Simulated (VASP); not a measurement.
# ZrHg (P4mm) in VASP: a series of runs

The runs below take ZrHg through single point, with r2SCAN.

Program: VASP 6.6.1. These are calculated values, not measurements. Logs are shortened: lines on timing, memory, paths and dates and some standing lists are left out, and cuts for length are marked.

## 1. The cell of the first run

The structure is tetragonal, space group P4mm (No. 99). Conventional cell: a = 3.147 Å, b = 3.147 Å, c = 4.170 Å, α = 90.00°, β = 90.00°, γ = 90.00°. Within 3.9 Å of Zr (site symmetry 4mm) lie 8 Hg at 2.98 to 3.12 Å and 4 Zr at 3.15 Å. Within 3.9 Å of Hg (site symmetry 4mm) lie 8 Zr at 2.98 to 3.12 Å and 4 Hg at 3.15 Å.

## 2. Single point, r2SCAN

POSCAR reads:

```
ZrHg
1.0
    3.1470000000      0.0000000000      0.0000000000
    0.0000000000      3.1470000000      0.0000000000
    0.0000000000      0.0000000000      4.1700000000
Zr Hg
1 1
Direct
    0.5000000000      0.5000000000      0.5000000000
    0.0000000000      0.0000000000      0.0239808153
```

INCAR.step1 reads:

```
SYSTEM = ZrHg
ALGO     = Normal         ! electronic algorithm
EDIFF    = 1E-4           ! SCF threshold, eV
ENCUT    = 520            ! plane-wave cutoff, eV
GGA      = PE             ! functional
ISMEAR   = 0              ! smearing method
LASPH    = .True.         ! aspherical terms in the spheres
LCHARG   = .False.        ! write CHGCAR
LREAL    = .False.        ! projectors in reciprocal space
LWAVE    = .True.         ! write WAVECAR
NBANDS   = 19             ! bands
NELM     = 80             ! most SCF steps
PREC     = Accurate       ! precision mode
SIGMA    = 0.15           ! smearing width, eV
```

INCAR.step2 reads:

```
SYSTEM = ZrHg
ALGO     = Normal         ! electronic algorithm
EDIFF    = 1E-6           ! SCF threshold, eV
ENCUT    = 520            ! plane-wave cutoff, eV
ISIF     = 2              ! what is computed and relaxed
ISMEAR   = 0              ! smearing method
ISTART   = 1            
LASPH    = .True.         ! aspherical terms in the spheres
LCHARG   = .False.        ! write CHGCAR
LMIXTAU  = .True.       
LREAL    = .False.        ! projectors in reciprocal space
LWAVE    = .False.        ! write WAVECAR
METAGGA  = R2SCAN         ! meta-GGA
NBANDS   = 19             ! bands
NELM     = 80             ! most SCF steps
PREC     = Accurate       ! precision mode
SIGMA    = 0.15           ! smearing width, eV
```

KPOINTS reads:

```
k-points
0
Gamma
  16 16 12
  0 0 0
```

Potentials or basis: VASP PAW PBE potentials, release 64 (Zr_sv, Hg).

On the command line:

```console
$ cat potpaw_PBE.64/Zr_sv/POTCAR potpaw_PBE.64/Hg/POTCAR > POTCAR
$ cp INCAR.step1 INCAR
$ mpirun -np 1 vasp_std > vasp.out
$ cp INCAR.step2 INCAR
$ mpirun -np 1 vasp_std > vasp.out
```

OUTCAR:

```text
SYSTEM = ZrHg
   EDIFF = 1E-6
   ENCUT = 520
   ISIF = 2
   ISMEAR = 0
   ISTART = 1
   LASPH = .True.
   LREAL = .False.
   METAGGA = R2SCAN
   NELM = 80
   PREC = Accurate

 ion  position               nearest neighbor table
   1  0.500  0.500  0.500-   2 2.98   2 2.98   2 2.98   2 2.98   2 3.12   2 3.12   2 3.12   2 3.12

   2  0.000  0.000  0.024-   1 2.98   1 2.98   1 2.98   1 2.98   1 3.12   1 3.12   1 3.12   1 3.12

  LATTYP: Found a simple tetragonal cell.
 ALAT       =     3.1470000000
 C/A-ratio  =     1.3250714967

  Lattice vectors:

 A1 = (   3.1470000000,   0.0000000000,   0.0000000000)
 A2 = (   0.0000000000,   3.1470000000,   0.0000000000)
 A3 = (   0.0000000000,   0.0000000000,   4.1700000000)

Analysis of symmetry for initial positions (statically):
=====================================================================
 Subroutine PRICEL returns:
 Original cell was already a primitive cell.

 Routine SETGRP: Setting up the symmetry group for a
 simple tetragonal supercell.

 Subroutine GETGRP returns: Found  8 space group operations
 (whereof  8 operations were pure point group operations)
 out of a pool of 16 trial point group operations.

The static configuration has the point symmetry C_4v.

Analysis of symmetry for dynamics (positions and initial velocities):
=====================================================================
 Subroutine PRICEL returns:
 Original cell was already a primitive cell.

 Routine SETGRP: Setting up the symmetry group for a
 simple tetragonal supercell.

 Subroutine GETGRP returns: Found  8 space group operations
 (whereof  8 operations were pure point group operations)
 out of a pool of 16 trial point group operations.

The dynamic configuration has the point symmetry C_4v.

 Subroutine INISYM returns: Found  8 space group operations
 (whereof  8 operations are pure point group operations),
 and found     1 'primitive' translations

----------------------------------------------------------------------------------------

                                     Primitive cell

  volume of cell :      41.2980

  direct lattice vectors                    reciprocal lattice vectors
     3.147000000  0.000000000  0.000000000     0.317762949  0.000000000  0.000000000
     0.000000000  3.147000000  0.000000000     0.000000000  0.317762949  0.000000000
     0.000000000  0.000000000  4.170000000     0.000000000  0.000000000  0.239808153

  length of vectors
     3.147000000  3.147000000  4.170000000     0.317762949  0.317762949  0.239808153

  position of ions in fractional coordinates (direct lattice)
     0.500000000  0.500000000  0.500000000
[... 74 lines left out ...]
   LSORBIT =      F    spin-orbit coupling
   LASPH  =      T    aspherical Exc in radial PAW
   ENCUT  =  520.0 eV  38.22 Ry    6.18 a.u.   5.85  5.85  7.75*2*pi/ulx,y,z
   NELM   =     80;   NELMIN=  2; NELMDL=  0     # of ELM steps
   EDIFF  = 0.1E-05   stopping-criterion for ELM
   LREAL  =      F    real-space projection
   EDIFFG = 0.1E-04   stopping-criterion for IOM
   NSW    =      0    number of steps for IOM
   IBRION =     -1    ionic relax: 0-MD 1-quasi-New 2-CG
   NFREE  =      0    steps in history (QN), initial steepest desc. (CG)
   ISIF   =      2    stress and relaxation
   ISYM   =      2    0-nonsym 1-usesym 2-fastsym
   POTIM  = 0.5000    time-step for ionic-motion
   TEBEG  =    0.0;   TEEND  =   0.0 temperature during run
   PSTRESS=    0.0 pullay stress
   NELECT =      24.0000    total number of electrons
   NUPDOWN=      -1.0000    fix difference up-down
   EMIN   =  10.00;   EMAX   =-10.00  energy-range for DOS
   EFERMI =   0.00;   METHOD = LEGACY
   ISMEAR =     0;   SIGMA  =   0.15  broadening in eV -4-tet -1-fermi 0-gaus
   EFERMI_NEDOS =   21; number of points for ismear=-14 and -15
   IALGO  =     38    algorithm
   IMIX   =      4    mixing-type and parameters
     AMIX     =   0.40;   BMIX     =  1.00
     AMIX_MAG =   1.60;   BMIX_MAG =  1.00
  volume/ion in A,a.u.               =      20.65       139.35
  Fermi-wavevector in a.u.,A,eV,Ry     =   1.366162  2.581671 25.393879  1.866397
  Thomas-Fermi vector in A             =   2.492326
   LORBIT       =      0    0 simple, 1 ext, 2 COOP (PROOUT), +10 PAW based schemes
   METAGGA = R2SCAN    functional components
   LHFCALC =     F    Hartree Fock is set to
   AEXX    =    0.0000 exact exchange contribution
   IVDW    =     0    specifies the selected vdW correction
   LEPSILON=     F    determine dielectric tensor
   LRPA    =     F    only Hartree local field effects (RPA)
 non-spin polarized calculation
 Gauss-broadening in eV      SIGMA  =   0.15
  energy-cutoff  :      520.00
  volume of cell :       41.30
 maximum number of plane-waves:      1144
 NGX is ok and might be reduce to    24
   NGX = 11   NGY = 11   NGZ = 15

 number of electron      24.0000001 magnetization

 Free energy of the ion-electron system (eV)
  ---------------------------------------------------
  ext. energy  EPLUGINS =         0.00000000
  ---------------------------------------------------
  free energy    TOTEN  =       -72.54104613 eV

  energy without entropy =      -72.51924826  energy(sigma->0) =      -72.53014719

 E-fermi :   7.2282     XC(G=0): -12.6058

 val. band max:        7.2217325660   @ k =   0.2500   0.1250   0.3333
 cond. band min:       7.2289067998   @ k =   0.5000   0.4375   0.0833
 fundamental gap:      0.0071742337
 Fermi energy:         7.2282111967

 k-point     1 :       0.0000    0.0000    0.0000
  band No.  band energies     occupation
      1     -43.4610      2.00000
      2     -20.9394      2.00000
      3     -20.4260      2.00000
      4     -20.4260      2.00000
      5      -2.1270      2.00000
      6      -1.5330      2.00000
[... 505 lines left out ...]
      6      -0.9124      2.00000
[... 11 lines left out ...]
     18      17.9558      0.00000
     19      18.2589      0.00000

 [... further k-points ...]
[... 5 lines left out ...]
  --------------------------------------------------------------------------------------
  -------------------------------------------------------------------------------------
  Total        0.9493304      0.9493304      1.1986847      0.0000000      0.0000000      0.0000000
  in kB       36.8297202     36.8297202     46.5035391      0.0000000      0.0000000      0.0000000
  external PRESSURE =      40.0543265 kB  Pullay stress =       0.0000000 kB

 VOLUME and BASIS-vectors are now :
 -----------------------------------------------------------------------------
  energy-cutoff  :      520.00
  volume of cell :       41.30
      direct lattice vectors                 reciprocal lattice vectors
     3.147000000  0.000000000  0.000000000     0.317762949  0.000000000  0.000000000
     0.000000000  3.147000000  0.000000000     0.000000000  0.317762949  0.000000000
     0.000000000  0.000000000  4.170000000     0.000000000  0.000000000  0.239808153

 POSITION                                       TOTAL-FORCE (eV/Angst)
 -----------------------------------------------------------------------------------
      1.57350      1.57350      2.08500        -0.000000     -0.000000      0.565897
      0.00000      0.00000      0.10000         0.000000      0.000000     -0.565897
 -----------------------------------------------------------------------------------
    total drift:                                0.000000      0.000000      0.000222

  FREE ENERGIE OF THE ION-ELECTRON SYSTEM (eV)
  ---------------------------------------------------
  free  energy   TOTEN  =       -72.5410461273 eV

  energy  without entropy=      -72.5192482568  energy(sigma->0) =      -72.53014719
```

OSZICAR.step1:

```text
N       E                     dE             d eps       ncg     rms          rms(c)
DAV:   1     0.203268757511E+03    0.20327E+03   -0.13217E+04 12210   0.127E+03
DAV:   2     0.226607449372E+00   -0.20304E+03   -0.19754E+03 12990   0.357E+02
DAV:   3    -0.938194249557E+01   -0.96085E+01   -0.94897E+01 19967   0.680E+01
DAV:   4    -0.961847798169E+01   -0.23654E+00   -0.23550E+00 14450   0.765E+00
DAV:   5    -0.962252999434E+01   -0.40520E-02   -0.40514E-02 15519   0.868E-01    0.113E+01
DAV:   6    -0.909965560791E+01    0.52287E+00   -0.10415E+00 13394   0.101E+01    0.590E+00
DAV:   7    -0.901624647371E+01    0.83409E-01   -0.25098E-01 13663   0.363E+00    0.184E+00
DAV:   8    -0.901379927619E+01    0.24472E-02   -0.16026E-02 15597   0.842E-01    0.841E-01
DAV:   9    -0.901368499316E+01    0.11428E-03   -0.26533E-03 13907   0.532E-01    0.773E-02
DAV:  10    -0.901367161027E+01    0.13383E-04   -0.15244E-04  9271   0.811E-02
   1 F= -.90136716E+01 E0= -.90021355E+01  d E =-.230721E-01
```

It took 3 min on 1 thread of Intel Xeon 6975P-C (Granite Rapids), shared host; peak memory 0.36 GiB.

What came out:

```
Free energy            : -72.5410 eV
Pressure               : 4.0 GPa
Largest force          : 0.566 eV/Å
Band gap on the k mesh : zero (bands 12 and 13 overlap by 1.31 eV)
```

Forces in eV/Å, atoms in the order of the input:
```
Zr   0.000  0.000  0.566
Hg   0.000  0.000 -0.566
```

Stress tensor (GPa, compression positive):
```
3.68 0.00 0.00
0.00 3.68 0.00
0.00 0.00 4.65
```

Caveat: the cell differs from its parent crystal (all Hg atoms moved -0.100 Å, as atom 2 towards its neighbour atom 2 (Hg) at 4.170 Å); the cell stands under pressure; the PAW data sets were made with another functional, which shifts forces and pressure a little; spin-orbit coupling is left out, which moves the levels of the heavy elements.

[end of part 1 of 2]
